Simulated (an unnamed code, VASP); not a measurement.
# MoSe2: VASP beside the unnamed code, part 2 of 2

One calculation is typed for both programs; each brings its own data sets. How far apart do they land? The cell is taken from a series of runs on this material, whose earlier steps may have relaxed, scaled, displaced or heated it; both programs get it as it stands.

VASP 6.6.1 and the unnamed code.

So far: Set-up; VASP: dielectric response, PBEsol.

## (3) the unnamed code: dielectric response, PBEsol

Level of this step: the unnamed code beside VASP: Kohn-Sham DFT, plane waves, PBEsol (unnamed code).

The unnamed code runs on its PAW soft_1 files.

The same cell, functional and mesh now go to the unnamed code, which takes its cutoff from its data sets.

The input, input.yaml:

```yaml
crystal:
  lattice:
    - [3.2277195921, 0.0, 0.0]
    - [-1.6138597961, 2.7952871631, 0.0]
    - [0.0, 0.0, 12.348088126]
  atoms:
    - { symbol: Mo, position: [0.6666666667, 0.3333333333, 0.75] }
    - { symbol: Mo, position: [0.3333333333, 0.6666666667, 0.25] }
    - { symbol: Se, position: [0.6666666667, 0.3333333333, 0.3852779592] }
    - { symbol: Se, position: [0.3333333333, 0.6666666667, 0.8852779592] }
    - { symbol: Se, position: [0.6666666667, 0.3333333333, 0.1147220408] }
    - { symbol: Se, position: [0.3333333333, 0.6666666667, 0.6147220408] }
kpoints:
  mp_grid: { grid: [8, 8, 2] }
scf:
  occupations: { method: fixed }
hamiltonian:
  xc: pbesol
  pseudopotentials: { kind: paw, paw: { folder: soft_1 }, xc_functional: pbe }
dielectric: {}
```

Launch:

```console
dft run input.yaml --threads 4 --pin off --max-ram 8192MiB --backend cpu --events-out ev --progress --plain --runs-dir out
```

Numbers of over 12 decimals in the logs are rounded to 6 here.

The program printed:

```text
Engine: dft, x86_64-unknown-linux-gnu
Pseudopotentials: kind: paw
Pseudopotential: Mo, paw, valence charge 14, recommended cutoff 420 eV (normal), soft_1/Mo.paw
Pseudopotential: Se, paw, valence charge 16, recommended cutoff 420 eV (normal), soft_1/Se.paw
Functional definition: PBEsol
  exchange = pbesol_x
  correlation = pbesol_c
Crystal: 6 atoms, lattice volume = 111.409 Å³
Basis set: ecut = 420 eV, 2225 PW (Γ), exchange–correlation on 48×48×180 points (8 copies of the dense FFT grid, shifted against one another)
Bands: 56, of which v1, the nominal top of the filled ones, is band 46 counted from 1 (45 counted from 0)
Symmetry: 24 space group operations
k-points: 42 of 128 (irreducible under 2 space group operations, time reversal used)
Non-local potential: Mo, projectors of the file, l = 0: 3, l = 1: 2, l = 2: 2, l = 3: 1
Non-local potential: Se, projectors of the file, l = 0: 2, l = 1: 2, l = 2: 3, l = 3: 1
PAW form: soft (Blöchl's): semilocal exchange-correlation on the pseudo side does not see the compensation charge
PAW frozen core: Mo, regenerated for the run's functional, and the local potential with it (the file was generated under x = pbe(κ = 0.804, μ = 0.219515), c = pbe(β = 0.066725))
PAW frozen core: Se, regenerated for the run's functional, and the local potential with it (the file was generated under x = pbe(κ = 0.804, μ = 0.219515), c = pbe(β = 0.066725))
PAW one-centre angular grid: Mo, 590 points (default); XC on 64 Gauss nodes
PAW one-centre angular grid: Se, 590 points (default); XC on 64 Gauss nodes
Initial density: superposition of atomic densities (chi_scale 0.1, normalization cell, long waves kept (reshape's long-wave potential 0.07 eV rms))
Initial wavefunctions: pseudopotential atomic-orbital guess
Functional: x = pbesol(κ = 0.804, μ = 0.123457), c = pbesol(β = 0.046)
SCF iter   1: F=—  HF=-31497.745164 eV  |F-HF|=—  |Δ(HF+E_count)|=         —  Δρ=4.54e-2  dr2=6.52e0  ethr=3.10e-3  ⟨swp⟩=4.7  Hψ=7190  notcnv=0  defer=240
preconditioner: auto → Resta (q_TF=auto, 2.643 Å⁻¹)  ε∞=6.5  [insulator: Δε(μ)=0.509 eV  Ē_g=8.970 eV  n_scr=40 (ndim 8)  ℏωp=21.1 eV  f_vac=0.004  ε∞_Penn≈6.5]
SCF iter   2: F=—  HF=-31496.558097 eV  |F-HF|=—  |Δ(HF+E_count)|=    1.19e0  Δρ=2.86e-2  dr2=1.54e0  ethr=3.10e-3  ⟨swp⟩=2.0  Hψ=3194  notcnv=0  defer=176
SCF iter   3: F=—  HF=-31496.177392 eV  |F-HF|=—  |Δ(HF+E_count)|=   3.81e-1  Δρ=1.51e-2  dr2=7.94e-1  ethr=1.67e-3  ⟨swp⟩=2.3  Hψ=3525  notcnv=0  defer=178
SCF iter   4: F=—  HF=-31496.073376 eV  |F-HF|=—  |Δ(HF+E_count)|=   1.04e-1  Δρ=3.67e-3  dr2=1.62e-2  ethr=8.63e-4  ⟨swp⟩=2.0  Hψ=2782  notcnv=0  defer=297
SCF iter   5: F=—  HF=-31496.072272 eV  |F-HF|=—  |Δ(HF+E_count)|=   1.10e-3  Δρ=8.20e-4  dr2=2.37e-3  ethr=1.76e-5  ⟨swp⟩=2.0  Hψ=4135  notcnv=0  defer=334
SCF iter   6: F=—  HF=-31496.072235 eV  |F-HF|=—  |Δ(HF+E_count)|=   3.70e-5  Δρ=3.44e-4  dr2=1.49e-4  ethr=2.57e-6  ⟨swp⟩=2.0  Hψ=4187  notcnv=0  defer=334
SCF iter   7: F=—  HF=-31496.072194 eV  |F-HF|=—  |Δ(HF+E_count)|=   4.13e-5  Δρ=1.34e-4  dr2=5.13e-5  ethr=1.62e-7  ⟨swp⟩=2.0  Hψ=4109  notcnv=0  defer=198
SCF iter   8: F=—  HF=-31496.072202 eV  |F-HF|=—  |Δ(HF+E_count)|=   8.37e-6  Δρ=4.42e-5  dr2=1.49e-6  ethr=5.58e-8  ⟨swp⟩=2.0  Hψ=2847  notcnv=0  defer=91
SCF iter   9: F=—  HF=-31496.072203 eV  |F-HF|=—  |Δ(HF+E_count)|=   3.64e-7  Δρ=8.91e-6  dr2=1.02e-7  ethr=1.62e-9  ⟨swp⟩=2.0  Hψ=3017  notcnv=0  defer=91
SCF iter  10: F=—  HF=-31496.072203 eV  |F-HF|=—  |Δ(HF+E_count)|=   6.23e-8  Δρ=3.02e-6  dr2=6.20e-9  ethr=1.10e-10  ⟨swp⟩=2.0  Hψ=2858  notcnv=0  defer=91
SCF iter  11: F=—  HF=-31496.072203 eV  |F-HF|=—  |Δ(HF+E_count)|=   2.61e-9  Δρ=7.85e-7  dr2=4.43e-10  ethr=6.74e-12  ⟨swp⟩=2.0  Hψ=3015  notcnv=0  defer=91
SCF iter  12: F=-31496.072203 eV  HF=-31496.072203 eV  |F-HF|=6.18e-11  |Δ(HF+E_count)|=  7.28e-11  Δρ=1.91e-7  dr2=9.23e-11  ethr=1.00e-12  ⟨swp⟩=9.9  Hψ=8474  notcnv=0
SCF 1 converged in 12 iterations: F = -31496.072203 eV  dr2 = 9.23e-11
  greatest PAW one-centre occupation: 1.000 electrons in one spin orbital (limit 2), on the Se atom at site 5 (counted from 0), in its partial waves of l = 2
NSCF: frozen V_eff on 2 k-points
DFPT response loops at Γ: preconditioner auto → Resta (q_TF=auto, 2.643 Å⁻¹)  ε∞=9.6 (no band partly filled); β = 1.00, the filter's whole step (`scf.mixing.beta` (0.50) is not read by the response loops at its default; to damp them type it under 1.00, their step now; it binds the ground state too); Broyden in place of MSR1
── the response to a field inside a basis, on 12×12×4 k-points: an SCF that follows is theirs, and a resumed run solves both again ──
Bands: 47, of which v1, the nominal top of the filled ones, is band 46 counted from 1 (45 counted from 0)
k-points: 84 of 576 (irreducible under 8 space group operations)
Initial density: handed on by an earlier stage of this run
Initial wavefunctions: pseudopotential atomic-orbital guess (no wavefunctions were taken with the density)
Eigensolver: Dense (84 Hₖ)
SCF iter   1: F=—  HF=-31495.840962 eV  |F-HF|=—  |Δ(HF+E_count)|=         —  Δρ=5.44e-4  dr2=1.12e-4  ethr=1.00e-1
preconditioner: auto → Resta (q_TF=auto, 2.643 Å⁻¹)  ε∞=10.3  [insulator: Δε(μ)=0.640 eV  Ē_g=6.907 eV  n_scr=40 (ndim 8)  ℏωp=21.1 eV  f_vac=0.014  ε∞_Penn≈10.3]
SCF iter   2: F=—  HF=-31495.841029 eV  |F-HF|=—  |Δ(HF+E_count)|=   6.71e-5  Δρ=3.18e-4  dr2=4.37e-5  ethr=1.22e-7
SCF iter   3: F=—  HF=-31495.841063 eV  |F-HF|=—  |Δ(HF+E_count)|=   3.41e-5  Δρ=6.89e-5  dr2=9.19e-6  ethr=4.75e-8
SCF iter   4: F=—  HF=-31495.841062 eV  |F-HF|=—  |Δ(HF+E_count)|=   1.05e-6  Δρ=2.40e-5  dr2=7.12e-7  ethr=9.99e-9
SCF iter   5: F=-31495.841062 eV  HF=-31495.841062 eV  |F-HF|=1.66e-8  |Δ(HF+E_count)|=   2.20e-7  Δρ=3.40e-6  dr2=3.36e-8  ethr=7.74e-10
SCF 1 converged in 5 iterations: F = -31495.841062 eV  dr2 = 3.36e-8
DFPT response loops at Γ: preconditioner auto → Resta (q_TF=auto, 2.643 Å⁻¹)  ε∞=9.7 (no band partly filled); β = 1.00, the filter's whole step (`scf.mixing.beta` (0.50) is not read by the response loops at its default; to damp them type it under 1.00, their step now; it binds the ground state too); Broyden in place of MSR1
SCF converged after 12 iterations
Free energy (F): -31496.072203 eV
Harris-Foulkes:  -31496.072203 eV  (|F-HF|=6.18e-11)
Internal energy: -31496.072203 eV  (E = F + TS)
E sigma→0 (E₀):  -31496.072203 eV
Fermi energy:    13.569603 eV
--- Per-component energies (eV) ---
  E_band       = -1540.789382
  E_kinetic    = 1295.498907
  E_local      = -11716.774797  (includes V_loc(G=0)·N_el)
  E_nonlocal   = -1109.477529
  E_hartree    = 5936.894509
  E_xc         = -692.862001
  E_vxc        = -805.293360  (∫ρ·V_xc dr)
  E_paw        = -14653.978523  (= ΣΔE_a)
  E_vpaw       = -1078.530531  (= ΣTr[D̂ρ^β])
  E_aug_tail   = -0.001378  (compensation charges beyond the density's cutoff)
  E_ewald      = -10559.823797
  E_core_change = 4.452407  (= ΣΔE_core)
  E_smearing   = -0.000000  (= −TS)
  E_closure    = 0.000000  (closes the sum)
  Σ components = -31496.072203   (vs F -31496.072203, Δ=0.00e0)
--- Band table (eV; the first three rows and the last of 42) ---
  k-point 0: bands = [... 42 lower, 12.0298, 12.0934, 13.0512, 13.5696, 16.0450, 16.0450, 16.1620, 16.1620, ... 6 higher]
  k-point 1: bands = [... 42 lower, 11.9853, 11.9853, 13.4332, 13.4332, 16.0583, 16.0583, 16.0583, 16.0583, ... 6 higher]
  k-point 2: bands = [... 42 lower, 11.9388, 12.1659, 13.0316, 13.0900, 15.5246, 15.6424, 15.7863, 15.8320, ... 6 higher]
  k-point 41: bands = [... 42 lower, 11.2410, 11.2410, 12.5989, 12.5989, 14.8866, 14.8866, 15.5657, 15.5657, ... 6 higher]
--- Dielectric response (ions clamped): 3 representative field directions + reference, inside a basis on a mesh of 576 k-points (Σ response iterations 18) ---
  ε∞ (high-frequency dielectric tensor):
       17.442959     0.000000    -0.000000
        0.000000    17.442959    -0.000000
       -0.000000    -0.000000    10.849587
  Born effective charges Z* (e; rows j = field, columns β = displacement):
    site 0:
        -1.91150   -0.00000   -0.00000
        -0.00000   -1.91150    0.00000
         0.00000    0.00000   -1.37859
    site 1:
        -1.91150   -0.00000   -0.00000
        -0.00000   -1.91150    0.00000
         0.00000    0.00000   -1.37859
    site 2:
         0.95575    0.00000   -0.00000
         0.00000    0.95575   -0.00000
        -0.00000   -0.00000    0.68929
    site 3:
         0.95575    0.00000    0.00000
         0.00000    0.95575    0.00000
         0.00000    0.00000    0.68929
    site 4:
         0.95575    0.00000    0.00000
         0.00000    0.95575    0.00000
         0.00000    0.00000    0.68929
    site 5:
         0.95575    0.00000   -0.00000
         0.00000    0.95575   -0.00000
        -0.00000   -0.00000    0.68929
  Z* charge neutrality: 2.655e-2 e pre-enforcement
  solved inside a basis spanned on kpoints, on 12×12×4 k-points, its susceptibility summed on 14×14×4: ε∞ is read to err by 8.7e-2, Z* by 2.6e-2 e (field_mesh: kpoints solves on kpoints); Z* is corrected for what the basis lacks
```

Elapsed: 2.4 min, on 4 threads of Intel Xeon at 2.50GHz (Skylake/Cascade Lake), shared host; peak memory 1.5 GiB.

## (4) Side by side

Known differences besides the potentials themselves: fixed occupations in the unnamed code, narrow Gaussian smearing in VASP; VASP's response is taken on the typed mesh, the unnamed code refines its own for the field response alone; the data sets hold 92 valence electrons in the unnamed code (on its PAW soft_1 files) and 52 in VASP; the cutoff is 420 eV in the unnamed code and 400 eV in VASP; the unnamed code makes its cores anew for this functional, VASP keeps those of its PBE data sets. Total energies have different zeros and are not compared.

Compared:

```csv
quantity,unnamed code,VASP,difference
ε∞ xx,17.44,17.52,-0.42 %
ε∞ yy,17.44,17.52,-0.42 %
ε∞ zz,10.85,11.13,-2.56 %
```

## (5) Summary of results

* difference in ε∞ zz (dielectric response, PBEsol): -2.6 %

**Reading.** The difference in ε∞ zz is -2.6 % (dielectric response, PBEsol), within the 5 % picked in this series as the mark of a large difference. The data sets hold unlike numbers of valence electrons (92 in the unnamed code and 52 in VASP), so part of the differences may come from the potentials. Such differences can come from data sets, numerical settings and the points named under the comparisons, not from the functional's error against experiment.

[Lines on the potential files, build, host, timing and source positions are cut from VASP's logs without a mark.]

[Logs are printed without paths, hosts, clocks, repeated set-up lines and the standing remarks that a program may print on its own settings, such as how far it seeks lower states.]

[Hosts, paths, dates, database ids (printed as entryN), source tags and the programs' standing remarks are cut or masked in the printed files.]

[VASP runs that did not converge can be left out without a line of their own.]
